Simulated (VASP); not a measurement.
# LiGa3 in VASP: work function with PBE

Aim: the work function of LiGa3 with PBE.

Everything below comes from runs of VASP 6.6.1. Logs are shortened: lines on timing, memory, paths and dates and some standing lists are left out, and cuts for length are marked.

### 1 The cell of the first run

The cell holds a slab with vacuum, 12 atoms: a = 4.072 Å, b = 4.072 Å, c = 25.179 Å, α = 90.00°, β = 90.00°, γ = 90.00°.

### 2 Work function, PBE (the (1 0 0) slab of LiGa3, cut from the database cell, not relaxed)

Contents of INCAR:

```
PREC = Accurate
ENCUT = 520
EDIFF = 1E-7
ISMEAR = 0
SIGMA = 0.05
LREAL = F
LASPH = T
NELM = 60
ALGO = Normal
ISIF = 2
LWAVE = F
LCHARG = T
LDIPOL = T
IDIPOL = 3
DIPOL = 0.5 0.5 0.500
GGA = PE
LELF = T
LVHAR = T
LVACPOTAV = T
```

Contents of KPOINTS:

```
Automatic mesh
0
Gamma
  7 7 1
```

Contents of POSCAR:

```
LiGa3
1.0
    4.0715480000      0.0000000000      0.0000000000
    0.0000000000      4.0715480000      0.0000000000
    0.0000000000      0.0000000000     25.1788700000
Ga Li
9 3
Direct
    0.0000000000      0.5000000000      0.2978688083
    0.5000000000      0.0000000000      0.2978688083
    0.5000000000      0.5000000000      0.3787212850
    0.0000000000      0.5000000000      0.4595737617
    0.5000000000      0.0000000000      0.4595737617
    0.5000000000      0.5000000000      0.5404262383
    0.0000000000      0.5000000000      0.6212787150
    0.5000000000      0.0000000000      0.6212787150
    0.5000000000      0.5000000000      0.7021311917
    0.0000000000      0.0000000000      0.3787212850
    0.0000000000      0.0000000000      0.5404262383
    0.0000000000      0.0000000000      0.7021311917
```

Potentials or basis: VASP PAW PBE potentials, release 64 (Ga_d, Li_sv).

Launch:

```
$ cat potpaw_PBE.64/Ga_d/POTCAR potpaw_PBE.64/Li_sv/POTCAR > POTCAR
$ mpirun -np 1 vasp_std > vasp.out
```

OUTCAR:

```text
PREC = Accurate
   ENCUT = 520
   EDIFF = 1E-7
   ISMEAR = 0
   LREAL = F
   LASPH = T
   NELM = 60
   ISIF = 2
   GGA = PE

 ion  position               nearest neighbor table
   1  0.000  0.500  0.298-   2 2.88   2 2.88   2 2.88   2 2.88   3 2.88   3 2.88
   2  0.500  0.000  0.298-   1 2.88   1 2.88   1 2.88   1 2.88   3 2.88   3 2.88
   3  0.500  0.500  0.379-   1 2.88   2 2.88   2 2.88   1 2.88   4 2.88   5 2.88   5 2.88   4 2.88

   4  0.000  0.500  0.460-   6 2.88   6 2.88   5 2.88   5 2.88   5 2.88   5 2.88   3 2.88   3 2.88

   5  0.500  0.000  0.460-   6 2.88   6 2.88   4 2.88   4 2.88   4 2.88   4 2.88   3 2.88   3 2.88

   6  0.500  0.500  0.540-   4 2.88   5 2.88   5 2.88   4 2.88   7 2.88   8 2.88   8 2.88   7 2.88

   7  0.000  0.500  0.621-   8 2.88   8 2.88   8 2.88   8 2.88   9 2.88   9 2.88   6 2.88   6 2.88

   8  0.500  0.000  0.621-   7 2.88   7 2.88   7 2.88   7 2.88   9 2.88   9 2.88   6 2.88   6 2.88

   9  0.500  0.500  0.702-   7 2.88   8 2.88   8 2.88   7 2.88
  10  0.000  0.000  0.379-
  11  0.000  0.000  0.540-
  12  0.000  0.000  0.702-

  LATTYP: Found a simple tetragonal cell.
 ALAT       =     4.0715480000
 C/A-ratio  =     6.1841024593

  Lattice vectors:

 A1 = (   4.0715480000,   0.0000000000,   0.0000000000)
 A2 = (   0.0000000000,   4.0715480000,   0.0000000000)
 A3 = (   0.0000000000,   0.0000000000,  25.1788700000)

Analysis of symmetry for initial positions (statically):
=====================================================================
 Subroutine PRICEL returns:
 Original cell was already a primitive cell.

 Routine SETGRP: Setting up the symmetry group for a
 simple tetragonal supercell.

 Subroutine GETGRP returns: Found  8 space group operations
 (whereof  8 operations were pure point group operations)
 out of a pool of 16 trial point group operations.

The static configuration has the point symmetry C_4v.

Analysis of symmetry for dynamics (positions and initial velocities):
=====================================================================
 Subroutine PRICEL returns:
 Original cell was already a primitive cell.

 Routine SETGRP: Setting up the symmetry group for a
 simple tetragonal supercell.

 Subroutine GETGRP returns: Found  8 space group operations
 (whereof  8 operations were pure point group operations)
 out of a pool of 16 trial point group operations.

The dynamic configuration has the point symmetry C_4v.

 Subroutine INISYM returns: Found  8 space group operations
 (whereof  8 operations are pure point group operations),
 and found     1 'primitive' translations

----------------------------------------------------------------------------------------

                                     Primitive cell

  volume of cell :     417.4028

  direct lattice vectors                    reciprocal lattice vectors
     4.071548000  0.000000000  0.000000000     0.245606831  0.000000000  0.000000000
     0.000000000  4.071548000  0.000000000     0.000000000  0.245606831  0.000000000
     0.000000000  0.000000000 25.178870000     0.000000000  0.000000000  0.039715841

  length of vectors
     4.071548000  4.071548000 25.178870000     0.245606831  0.245606831  0.039715841

  position of ions in fractional coordinates (direct lattice)
     0.000000000  0.500000000  0.297868808
     0.500000000  0.000000000  0.297868808
     0.500000000  0.500000000  0.378721285
     0.000000000  0.500000000  0.459573762
     0.500000000  0.000000000  0.459573762
     0.500000000  0.500000000  0.540426238
     0.000000000  0.500000000  0.621278715
     0.500000000  0.000000000  0.621278715
     0.500000000  0.500000000  0.702131192
     0.000000000  0.000000000  0.378721285
     0.000000000  0.000000000  0.540426238
     0.000000000  0.000000000  0.702131192

  ion indices of the primitive-cell ions
   primitive index   ion index
                 1           1
                 2           2
                 3           3
                 4           4
                 5           5
                 6           6
                 7           7
                 8           8
                 9           9
                10          10
                11          11
                12          12

----------------------------------------------------------------------------------------

 KPOINTS: Automatic mesh

Automatic generation of k-mesh.
 Grid dimensions read from file:
 generate k-points for:    7    7    1

 Generating k-lattice:

  Cartesian coordinates                     Fractional coordinates (reciprocal lattice)
     0.035086690  0.000000000  0.000000000     0.142857143  0.000000000  0.000000000
     0.000000000  0.035086690  0.000000000     0.000000000  0.142857143  0.000000000
     0.000000000  0.000000000  0.039715841     0.000000000  0.000000000  1.000000000

  Length of vectors
     0.035086690  0.035086690  0.039715841

  Shift w.r.t. Gamma in fractional coordinates (k-lattice)
     0.000000000  0.000000000  0.000000000

 Subroutine IBZKPT returns following result:
 ===========================================

 Found     10 irreducible k-points:

 Following reciprocal coordinates:
            Coordinates               Weight
  0.000000  0.000000  0.000000      1.000000
  0.142857  0.000000  0.000000      4.000000
  0.285714  0.000000  0.000000      4.000000
  0.428571  0.000000  0.000000      4.000000
  0.142857  0.142857  0.000000      4.000000
  0.285714  0.142857  0.000000      8.000000
  0.428571  0.142857  0.000000      8.000000
  0.285714  0.285714  0.000000      4.000000
  0.428571  0.285714  0.000000      8.000000
  0.428571  0.428571  0.000000      4.000000
   k-points           NKPTS =     10   k-points in BZ     NKDIM =     10   number of bands    NBANDS=     75
   number of dos      NEDOS =    301   number of ions     NIONS =     12
   total plane-waves  NPLWV = 172800
   dimension x,y,z NGX =    30 NGY =   30 NGZ =  192
   dimension x,y,z NGXF=    60 NGYF=   60 NGZF=  384
   ions per type =               9   3
   NGX,Y,Z   is equivalent  to a cutoff of  12.25, 12.25, 12.68 a.u.
   NGXF,Y,Z  is equivalent  to a cutoff of  24.50, 24.50, 25.35 a.u.
 SYSTEM =  unknown system
   PREC   = accura    normal or accurate (medium, high low for compatibility)
   ISTART =      0    job   : 0-new  1-cont  2-samecut
   ICHARG =      2    charge: 1-file 2-atom 10-const
   ISPIN  =      1    spin polarized calculation?
   LNONCOLLINEAR =      F non collinear calculations
   LSORBIT =      F    spin-orbit coupling
   LASPH  =      T    aspherical Exc in radial PAW
   ENCUT  =  520.0 eV  38.22 Ry    6.18 a.u.   7.57  7.57 46.82*2*pi/ulx,y,z
   NELM   =     60;   NELMIN=  2; NELMDL= -5     # of ELM steps
   EDIFF  = 0.1E-06   stopping-criterion for ELM
   LREAL  =      F    real-space projection
   EDIFFG = 0.1E-05   stopping-criterion for IOM
   NSW    =      0    number of steps for IOM
   IBRION =     -1    ionic relax: 0-MD 1-quasi-New 2-CG
   NFREE  =      0    steps in history (QN), initial steepest desc. (CG)
   ISIF   =      2    stress and relaxation
   ISYM   =      2    0-nonsym 1-usesym 2-fastsym
   POTIM  = 0.5000    time-step for ionic-motion
   TEBEG  =    0.0;   TEEND  =   0.0 temperature during run
   PSTRESS=    0.0 pullay stress
   NELECT =     126.0000    total number of electrons
   NUPDOWN=      -1.0000    fix difference up-down
   EMIN   =  10.00;   EMAX   =-10.00  energy-range for DOS
   EFERMI =   0.00;   METHOD = LEGACY
   ISMEAR =     0;   SIGMA  =   0.05  broadening in eV -4-tet -1-fermi 0-gaus
   EFERMI_NEDOS =   21; number of points for ismear=-14 and -15
   IALGO  =     38    algorithm
   IMIX   =      4    mixing-type and parameters
     AMIX     =   0.40;   BMIX     =  1.00
     AMIX_MAG =   1.60;   BMIX_MAG =  1.00
  volume/ion in A,a.u.               =      34.78       234.73
  Fermi-wavevector in a.u.,A,eV,Ry     =   1.098196  2.075290 16.409098  1.206035
  Thomas-Fermi vector in A             =   2.234569
   LORBIT       =      0    0 simple, 1 ext, 2 COOP (PROOUT), +10 PAW based schemes
   GGA     = PE    functional components
   LHFCALC =     F    Hartree Fock is set to
   AEXX    =    0.0000 exact exchange contribution
   IVDW    =     0    specifies the selected vdW correction
   LEPSILON=     F    determine dielectric tensor
   LRPA    =     F    only Hartree local field effects (RPA)
 non-spin polarized calculation
 Gauss-broadening in eV      SIGMA  =   0.05
  energy-cutoff  :      520.00
  volume of cell :      417.40
 maximum number of plane-waves:     11285
 NGX is ok and might be reduce to    30
   NGX = 15   NGY = 15   NGZ = 93

 dipolmoment           0.000000      0.000000      0.036835 electrons x Angstroem

 number of electron     126.0000260 magnetization

 dipolmoment           0.000000      0.000000     -0.050920 electrons x Angstroem

 Free energy of the ion-electron system (eV)
  ---------------------------------------------------
  ext. energy  EPLUGINS =         0.00000000
  ---------------------------------------------------
  free energy    TOTEN  =       -32.88504939 eV

  energy without entropy =      -32.87846195  energy(sigma->0) =      -32.88175567

 E-fermi :   0.4329     XC(G=0):  -5.8518

 val. band max:        0.4055500404   @ k =   0.1429   0.1429   0.0000
 cond. band min:       0.4685411516   @ k =   0.2857   0.1429   0.0000
 fundamental gap:      0.0629911112
 Fermi energy:         0.4328545449

 k-point     1 :       0.0000    0.0000    0.0000
  band No.  band energies     occupation
      1     -46.4120      2.00000
      2     -45.8935      2.00000
      3     -45.8336      2.00000
      4     -14.5719      2.00000
      5     -14.5587      2.00000
      6     -14.5587      2.00000
[... 67 lines left out ...]
     74       4.0500      0.00000
     75       4.3975      0.00000
[... 700 lines left out ...]
     74       4.1851      0.00000
     75       5.0264      0.00000

------------------------ aborting loop because EDIFF is reached ----------------------------------------

  FORCE on cell =-STRESS in cart. coord.  units (eV):
  Direction    XX          YY          ZZ          XY          YZ          ZX
  --------------------------------------------------------------------------------------
  -------------------------------------------------------------------------------------
  Total       -1.9847058     -1.9847058      0.0312949      0.0000000      0.0000000      0.0000000
  in kB       -7.6181825     -7.6181825      0.1201236      0.0000000      0.0000000      0.0000000
  external PRESSURE =      -5.0387471 kB  Pullay stress =       0.0000000 kB

 VOLUME and BASIS-vectors are now :
 -----------------------------------------------------------------------------
  energy-cutoff  :      520.00
  volume of cell :      417.40
      direct lattice vectors                 reciprocal lattice vectors
     4.071548000  0.000000000  0.000000000     0.245606831  0.000000000  0.000000000
     0.000000000  4.071548000  0.000000000     0.000000000  0.245606831  0.000000000
     0.000000000  0.000000000 25.178870000     0.000000000  0.000000000  0.039715841

 POSITION                                       TOTAL-FORCE (eV/Angst)
 -----------------------------------------------------------------------------------
      0.00000      2.03577      7.50000         0.000000     -0.000000     -0.037789
      2.03577      0.00000      7.50000         0.000000      0.000000     -0.037789
      2.03577      2.03577      9.53577         0.000000      0.000000      0.032925
      0.00000      2.03577     11.57155        -0.000000      0.000000     -0.156189
      2.03577      0.00000     11.57155         0.000000      0.000000     -0.156189
      2.03577      2.03577     13.60732         0.000000     -0.000000      0.203285
      0.00000      2.03577     15.64310         0.000000     -0.000000      0.088536
      2.03577      0.00000     15.64310         0.000000     -0.000000      0.088536
      2.03577      2.03577     17.67887        -0.000000      0.000000     -0.170104
      0.00000      0.00000      9.53577         0.000000      0.000000      0.139163
      0.00000      0.00000     13.60732         0.000000      0.000000      0.009940
      0.00000      0.00000     17.67887         0.000000      0.000000     -0.004323
 -----------------------------------------------------------------------------------
    total drift:                                0.000000      0.000000      0.000142

  FREE ENERGIE OF THE ION-ELECTRON SYSTEM (eV)
  ---------------------------------------------------
  free  energy   TOTEN  =       -32.8850493858 eV

  energy  without entropy=      -32.8784619498  energy(sigma->0) =      -32.88175567

 vacuum level on the upper side and lower side of the slab         4.198         4.754
```

Wall time 8 min (1 thread of Intel Xeon Platinum 8488C (Sapphire Rapids), shared host); peak memory 0.52 GiB.

What came out:

```yaml
Free_energy: -32.8850 eV
Largest_force: 0.203 eV/Å
Band_gap_on_the_k_mesh: none (metal or under the smearing width)
Work_function_of_the_upper_face: 3.77 eV
Work_function_of_the_lower_face: 4.32 eV
```

Forces on the atoms (eV/Å):
```
Ga   0.000  0.000 -0.038
Ga   0.000  0.000 -0.038
Ga   0.000  0.000  0.033
Ga   0.000  0.000 -0.156
Ga   0.000  0.000 -0.156
Ga   0.000  0.000  0.203
Ga   0.000  0.000  0.089
Ga   0.000  0.000  0.089
Ga   0.000  0.000 -0.170
Li   0.000  0.000  0.139
Li   0.000  0.000  0.010
Li   0.000  0.000 -0.004
```

Levels at points of the mesh, in eV from the Fermi level:
| k point | band 60 | band 61 | band 62 | band 63 | band 64 | band 65 |
| --- | --- | --- | --- | --- | --- | --- |
| (0.00, 0.00, 0.00) | -0.94 | -0.94 | -0.60 | 0.05 | 0.05 | 0.52 |

Caveat: the cutoff is under 1.25 times the usual one of these potentials, so pressure, stress and relaxed cells hold a basis-set (Pulay) error.
